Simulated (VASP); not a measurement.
## Relaxed cell of TaC (Tantalcarbide): a test of cutoff and mesh

How far does the relaxed cell of TaC (Tantalcarbide) depend on cutoff and k mesh? The starting structure is a measured crystal structure from the Crystallography Open Database. The first relaxation on each setting starts from this cell expanded by 3 % in volume.

Main program and level: VASP 6.6.1; Kohn-Sham DFT with plane waves and PAW; PBEsol.

**1. The starting structure**

It takes space group Fm-3m (No. 225, cubic). Conventional cell: a = 4.454 Å, b = 4.454 Å, c = 4.454 Å, α = 90.00°, β = 90.00°, γ = 90.00°. Ta has 6 C at 2.23 Å nearest. C has 6 Ta at 2.23 Å nearest. Farther neighbours are not listed.

Structure file:

```xyz
2
Lattice="0.0000 2.2270 2.2270 2.2270 0.0000 2.2270 2.2270 2.2270 0.0000" Properties=species:S:1:pos:R:3 pbc="T T T"
Ta    0.0000    0.0000    0.0000
C     2.2270    2.2270    2.2270
```

**2. Reference relaxation**

This run starts from the cell of an earlier relaxation, which isn't shown; the restart sets up the plane waves anew.

Input file INCAR:

```
SYSTEM = TaC
PREC = Accurate
ENCUT = 520
EDIFF = 1E-06
NELM = 100
ISMEAR = 1
SIGMA = 0.15
LREAL = .FALSE.
ALGO = Normal
GGA = PS
NBANDS = 13
LORBIT = 11
LWAVE = .FALSE.
LCHARG = .FALSE.
KPAR = 4
IBRION = 2
NSW = 50
ISIF = 3
EDIFFG = -0.006
```

Input file POSCAR:

```
TaC
1.0
    0.0000000000      2.2219059252      2.2219059252
    2.2219059252      0.0000000000      2.2219059252
    2.2219059252      2.2219059252      0.0000000000
Ta C
1 1
Direct
    0.0000000000      0.0000000000      0.0000000000
    0.5000000000      0.5000000000      0.5000000000
```

Input file KPOINTS:

```
Automatic mesh
0
Gamma
18 18 18
0 0 0
```

The projector-augmented-wave data sets are Ta_pv and C (PBE family, release 64).

Started as:

```sh
mpirun -np 4 vasp_std
```

The log of the run:

```text
[banner, memory and clock lines left out]
running    4 mpi-ranks, on    1 nodes
 distrk:  each k-point on    1 cores,    4 groups
 distr:  one band on    1 cores,    1 groups

 POSCAR found type information on POSCAR TaC
 POSCAR found :  2 types and       2 ions
|                                                                             |
|               ----> ADVICE to this user running VASP <----                  |
|                                                                             |
|     You enforced a specific xc type in the INCAR file but a different       |
|     [... a line on the potential file left out ...]
|     I HOPE YOU KNOW WHAT YOU ARE DOING!                                     |
|                                                                             |

 LDA part: xc-table for (Slater+PW92), standard interpolation
 POSCAR, INCAR and KPOINTS ok, starting setup
 FFT: planning ... GRIDC
 FFT: planning ... GRID_SOFT
 FFT: planning ... GRID
 WAVECAR not read
 entering main loop
       N       E                     dE             d eps       ncg     rms          rms(c)
DAV:   1     0.798962053655E+02    0.79896E+02   -0.79659E+03  5086   0.113E+03
DAV:   2    -0.239441083621E+02   -0.10384E+03   -0.99020E+02  6188   0.298E+02
DAV:   3    -0.267533563854E+02   -0.28092E+01   -0.27849E+01  6111   0.446E+01
DAV:   4    -0.267732961843E+02   -0.19940E-01   -0.19931E-01  5696   0.400E+00
DAV:   5    -0.267734216398E+02   -0.12546E-03   -0.12545E-03  6093   0.293E-01    0.252E+01
DAV:   6    -0.235910266747E+02    0.31824E+01   -0.83580E+00  5882   0.260E+01    0.952E+00
DAV:   7    -0.235519849261E+02    0.39042E-01   -0.41261E-01  5930   0.493E+00    0.607E+00
DAV:   8    -0.235228519990E+02    0.29133E-01   -0.10301E-01  5985   0.243E+00    0.108E+00
DAV:   9    -0.235182533872E+02    0.45986E-02   -0.13050E-02  5915   0.724E-01    0.123E-01
DAV:  10    -0.235182236417E+02    0.29745E-04   -0.83710E-04  6364   0.348E-01    0.498E-02
DAV:  11    -0.235181583158E+02    0.65326E-04   -0.10488E-04  5955   0.978E-02    0.115E-02
DAV:  12    -0.235181579785E+02    0.33730E-06   -0.16014E-05  6185   0.337E-02    0.461E-03
DAV:  13    -0.235181574321E+02    0.54643E-06   -0.41961E-07  2835   0.646E-03
   1 F= -.23518157E+02 E0= -.23517374E+02  d E =-.235182E+02
 curvature:   0.00 expect dE= 0.000E+00 dE for cont linesearch  0.000E+00
 trial: gam= 0.00000 g(F)=  0.255E-60 g(S)=  0.214E-05 ort = 0.000E+00 (trialstep = 0.100E+01)
 search vector abs. value=  0.214E-05
 reached required accuracy - stopping structural energy minimisation
```

Run time: 4.6 s. Hardware: 4 MPI ranks of Intel Xeon 6975P-C (Granite Rapids), shared host; peak memory 0.69 GiB.

The logs omit lines about the potential files and the build; timing stands in the text.

From OUTCAR (step 2):

```text
ion  position               nearest neighbor table
   1  0.000  0.000  0.000-   2 2.22   2 2.22   2 2.22   2 2.22   2 2.22   2 2.22
   2  0.500  0.500  0.500-   1 2.22   1 2.22   1 2.22   1 2.22   1 2.22   1 2.22

  LATTYP: Found a face centered cubic cell.
 ALAT       =     4.4438118504

 Subroutine GETGRP returns: Found 48 space group operations
 (whereof 48 operations were pure point group operations)

The static configuration has the point symmetry O_h .

 Found    195 irreducible k-points:

   k-points           NKPTS =    195   k-points in BZ     NKDIM =    195   number of bands    NBANDS=     13

   dimension x,y,z NGX =    24 NGY =   24 NGZ =   24
   dimension x,y,z NGXF=    48 NGYF=   48 NGZF=   48

   ENCUT  =  520.0 eV  38.22 Ry    6.18 a.u.   5.84  5.84  5.84*2*pi/ulx,y,z

   NELECT =      15.0000    total number of electrons

 k-points in reciprocal lattice and weights: Automatic mesh
   0.00000000  0.00000000  0.00000000       0.000
   0.05555556  0.00000000  0.00000000       0.001
   0.11111111  0.00000000  0.00000000       0.001
   0.16666667  0.00000000  0.00000000       0.001
   0.22222222  0.00000000  0.00000000       0.001
   0.27777778  0.00000000  0.00000000       0.001
   0.33333333  0.00000000  0.00000000       0.001
   0.38888889  0.00000000  0.00000000       0.001
   0.44444444  0.00000000  0.00000000       0.001
[...]
-0.27777778  0.44444444  0.22222222       0.004
  -0.27777778  0.50000000  0.22222222       0.002

 average (electrostatic) potential at core
       1 -34.9120       2 -46.8374

 E-fermi :   8.2972

 k-point     1 :       0.0000    0.0000    0.0000
  band No.  band energies     occupation
    ...
      6       6.9437      2.00000
      7       6.9437      2.00000
      8       7.8780      2.00056
      9       7.8780      2.00056
     10       7.8780      2.00056
     11       8.9666     -0.00000
     12       8.9666     -0.00000
     13      15.0181      0.00000

 k-point     2 :       0.0556    0.0000    0.0000
  band No.  band energies     occupation
    ...
      6       6.7741      2.00000
      7       6.7741      2.00000
      8       7.4966      2.00000
      9       7.4966      2.00000
     10       8.1758      1.98482
     11       9.6938     -0.00000
     12       9.6938     -0.00000
     13      15.1903      0.00000

 k-point     3 :       0.1111    0.0000    0.0000
  band No.  band energies     occupation
    ...
      5       5.5708      2.00000
      6       6.0510      2.00000
      7       6.0510      2.00000
      8       7.5525      2.00000
      9       7.5525      2.00000
     10       8.5577     -0.03399
     11      10.8825     -0.00000
     12      10.8825     -0.00000
     13      15.6522      0.00000

  Total       -0.0054439     -0.0054439     -0.0054439      0.0000000      0.0000000      0.0000000
  in kB       -0.3975673     -0.3975673     -0.3975673      0.0000000      0.0000000      0.0000000
  external PRESSURE =      -0.3975673 kB  Pullay stress =       0.0000000 kB

  energy-cutoff  :      520.00
  volume of cell :       21.94
      direct lattice vectors                 reciprocal lattice vectors
     0.000000000  2.221905925  2.221905925    -0.225032030  0.225032030  0.225032030
     2.221905925  0.000000000  2.221905925     0.225032030 -0.225032030  0.225032030
     2.221905925  2.221905925  0.000000000     0.225032030  0.225032030 -0.225032030

 POSITION                                       TOTAL-FORCE (eV/Angst)
 -----------------------------------------------------------------------------------
      0.00000      0.00000      0.00000         0.000000      0.000000      0.000000
      2.22191      2.22191      2.22191        -0.000000      0.000000     -0.000000
 -----------------------------------------------------------------------------------
    total drift:                                0.000000     -0.000000     -0.000000

  FREE ENERGIE OF THE ION-ELECTRON SYSTEM (eV)
  ---------------------------------------------------
  free  energy   TOTEN  =       -23.5181574321 eV

  energy  without entropy=      -23.5158070020  energy(sigma->0) =      -23.51737396

 reached required accuracy - stopping structural energy minimisation

 total charge
# of ion       s       p       d       tot
------------------------------------------
    1        0.304   6.280   2.411   8.995
    2        0.860   1.578   0.000   2.438
--------------------------------------------------
tot          1.164   7.858   2.411  11.433

[... 3 further parts left out ...]
```

This run has no spin polarisation. Its electron count is odd, so without a moment it is a metal by construction. The PAW data sets were made with PBE, which is usual practice but a small mismatch for other functionals. The run keeps the 48 symmetry operations of its start, so it cannot find a distortion of lower symmetry.

The reference relaxation ends at 10.969 Å³ an atom.

**3. Relaxation with a cutoff of 400 eV**

Against step 2 the input has ENCUT = 400. This run starts from the cell of an earlier relaxation, which isn't shown; the restart sets up the plane waves anew.

Edit INCAR of step 2 so:

```diff
@@ -2,3 +2,3 @@
 PREC = Accurate
-ENCUT = 520
+ENCUT = 400
 EDIFF = 1E-06
```

Input file POSCAR:

```
TaC
1.0
    0.0000000000      2.2201865725      2.2201865725
    2.2201865725      0.0000000000      2.2201865725
    2.2201865725      2.2201865725      0.0000000000
Ta C
1 1
Direct
    0.0000000000      0.0000000000      0.0000000000
    0.5000000000      0.5000000000      0.5000000000
```

KPOINTS is that of step 2.

Started as:

```sh
mpirun -np 4 vasp_std
```

The log of the run:

```text
[banner, memory and clock lines left out]
running    4 mpi-ranks, on    1 nodes
[...]
[... a notice as in an earlier step ...]

 LDA part: xc-table for (Slater+PW92), standard interpolation
 POSCAR, INCAR and KPOINTS ok, starting setup
[...]
entering main loop
       N       E                     dE             d eps       ncg     rms          rms(c)
DAV:   1     0.665652259758E+02    0.66565E+02   -0.69376E+03  5091   0.930E+02
DAV:   2    -0.244064282641E+02   -0.90972E+02   -0.86932E+02  6190   0.266E+02
DAV:   3    -0.267431171430E+02   -0.23367E+01   -0.23200E+01  6121   0.399E+01
DAV:   4    -0.267572167087E+02   -0.14100E-01   -0.14097E-01  5663   0.339E+00
[...]
DAV:  11    -0.235227706074E+02    0.62065E-04   -0.97064E-05  5945   0.941E-02    0.123E-02
DAV:  12    -0.235227699514E+02    0.65599E-06   -0.15795E-05  6180   0.331E-02    0.453E-03
DAV:  13    -0.235227694638E+02    0.48762E-06   -0.43610E-07  2825   0.648E-03
   1 F= -.23522769E+02 E0= -.23521987E+02  d E =-.235228E+02
[...]
DAV:   3    -0.235226591039E+02    0.13041E-03   -0.22194E-04  5920   0.144E-01    0.217E-02
DAV:   4    -0.235226501967E+02    0.89073E-05   -0.26431E-05  6155   0.590E-02    0.152E-02
DAV:   5    -0.235226519533E+02   -0.17566E-05   -0.15635E-06  5958   0.115E-02    0.182E-03
DAV:   6    -0.235226519321E+02    0.21164E-07   -0.96454E-08  2615   0.271E-03
   2 F= -.23522652E+02 E0= -.23521871E+02  d E =0.117532E-03
 trial-energy change:    0.000118  1 .order    0.000119   -0.000155    0.000392
 step:   0.2835(harm=  0.2835)  dis= 0.00000  next Energy=   -23.522791 (dE=-0.220E-04)
[...]
N       E                     dE             d eps       ncg     rms          rms(c)
DAV:   1    -0.235231425588E+02   -0.49061E-03   -0.11289E-02  5095   0.134E+00    0.220E-01
DAV:   2    -0.235228667148E+02    0.27584E-03   -0.37004E-04  6045   0.234E-01    0.758E-02
DAV:   3    -0.235227983563E+02    0.68358E-04   -0.11359E-04  5920   0.102E-01    0.159E-02
DAV:   4    -0.235227923234E+02    0.60329E-05   -0.13975E-05  6155   0.429E-02    0.109E-02
DAV:   5    -0.235227916906E+02    0.63275E-06   -0.74075E-07  4250   0.835E-03
   3 F= -.23522792E+02 E0= -.23522010E+02  d E =-.222268E-04
[...]
reached required accuracy - stopping structural energy minimisation
```

Run time: 7 s. Hardware: 4 MPI ranks; peak memory 0.63 GiB; 26 s of CPU time.

OUTCAR, selected parts (step 3):

```text
  Total        0.0016887      0.0016887      0.0016887     -0.0000000     -0.0000000      0.0000000
  in kB        0.1237343      0.1237343      0.1237343     -0.0000000     -0.0000000      0.0000000
  external PRESSURE =       0.1237343 kB  Pullay stress =       0.0000000 kB

 POSITION                                       TOTAL-FORCE (eV/Angst)
 -----------------------------------------------------------------------------------
      0.00000      0.00000      0.00000        -0.000000      0.000000      0.000000
      2.21948      2.21948      2.21948         0.000000     -0.000000     -0.000000
 -----------------------------------------------------------------------------------
    total drift:                                0.000000     -0.000000      0.000000

  FREE ENERGIE OF THE ION-ELECTRON SYSTEM (eV)
  ---------------------------------------------------
  free  energy   TOTEN  =       -23.5227916906 eV

  energy  without entropy=      -23.5204461158  energy(sigma->0) =      -23.52200983

[... 2 parts as in an earlier step ...]

[... 2 further parts left out ...]
[key lines of the parts left out:]
E-fermi :   8.3314
```

With a cutoff of 400 eV the cell ends at 10.933 Å³ an atom, -0.33 % from the reference.

**4. Relaxation with a 10×10×10 mesh**

Against step 2 the input has a 10×10×10 mesh. This run starts from the cell of an earlier relaxation, which isn't shown; the restart sets up the plane waves anew.

Edit INCAR of step 3 so:

```diff
@@ -2,3 +2,3 @@
 PREC = Accurate
-ENCUT = 400
+ENCUT = 520
 EDIFF = 1E-06
```

Input file POSCAR:

```
TaC
1.0
    0.0000000000      2.2215097415      2.2215097415
    2.2215097415      0.0000000000      2.2215097415
    2.2215097415      2.2215097415      0.0000000000
Ta C
1 1
Direct
    0.0000000000      0.0000000000      0.0000000000
    0.5000000000      0.5000000000      0.5000000000
```

Input file KPOINTS:

```
Automatic mesh
0
Gamma
10 10 10
0 0 0
```

Started as:

```sh
mpirun -np 4 vasp_std
```

The log of the run:

```text
[... set-up lines as in an earlier step ...]
 entering main loop
       N       E                     dE             d eps       ncg     rms          rms(c)
DAV:   1     0.783708488088E+02    0.78371E+02   -0.79808E+03  1222   0.113E+03
DAV:   2    -0.242132824644E+02   -0.10258E+03   -0.97880E+02  1480   0.294E+02
DAV:   3    -0.267551739117E+02   -0.25419E+01   -0.25191E+01  1492   0.423E+01
DAV:   4    -0.267721367421E+02   -0.16963E-01   -0.16955E-01  1342   0.378E+00
[...]
DAV:  10    -0.235324716766E+02    0.44792E-04   -0.68920E-04  1532   0.313E-01    0.312E-02
DAV:  11    -0.235324529059E+02    0.18771E-04   -0.39055E-05  1462   0.638E-02    0.844E-03
DAV:  12    -0.235324525911E+02    0.31473E-06   -0.56014E-06  1377   0.205E-02
   1 F= -.23532453E+02 E0= -.23532914E+02  d E =-.235325E+02
[...]
reached required accuracy - stopping structural energy minimisation
```

Wall time 1.8 s (4 MPI ranks); peak memory 0.54 GiB; 5.7 s of CPU time.

OUTCAR, selected parts (step 4):

```text
  Total       -0.0053795     -0.0053795     -0.0053795      0.0000000     -0.0000000     -0.0000000
  in kB       -0.3930770     -0.3930770     -0.3930770      0.0000000     -0.0000000     -0.0000000
  external PRESSURE =      -0.3930770 kB  Pullay stress =       0.0000000 kB

 POSITION                                       TOTAL-FORCE (eV/Angst)
 -----------------------------------------------------------------------------------
      0.00000      0.00000      0.00000        -0.000000      0.000000     -0.000000
      2.22151      2.22151      2.22151         0.000000      0.000000      0.000000
 -----------------------------------------------------------------------------------
    total drift:                                0.000000     -0.000000     -0.000000

  FREE ENERGIE OF THE ION-ELECTRON SYSTEM (eV)
  ---------------------------------------------------
  free  energy   TOTEN  =       -23.5324525911 eV

  energy  without entropy=      -23.5338377399  energy(sigma->0) =      -23.53291431

[... 1 part as in an earlier step ...]

[... 3 further parts left out ...]
[key lines of the parts left out:]
E-fermi :   8.2255
```

With a 10×10×10 mesh the cell ends at 10.963 Å³ an atom, -0.05 % from the reference.

[end of part 1 of 2]

[Lines on the potential files, build, host, timing and source positions are cut from VASP's logs without a mark.]

[Logs are printed without paths, hosts, clocks, repeated set-up lines and the standing remarks that a program may print on its own settings, such as how far it seeks lower states.]

[Hosts, paths, dates, database ids (printed as entryN), source tags and the programs' standing remarks are cut or masked in the printed files.]
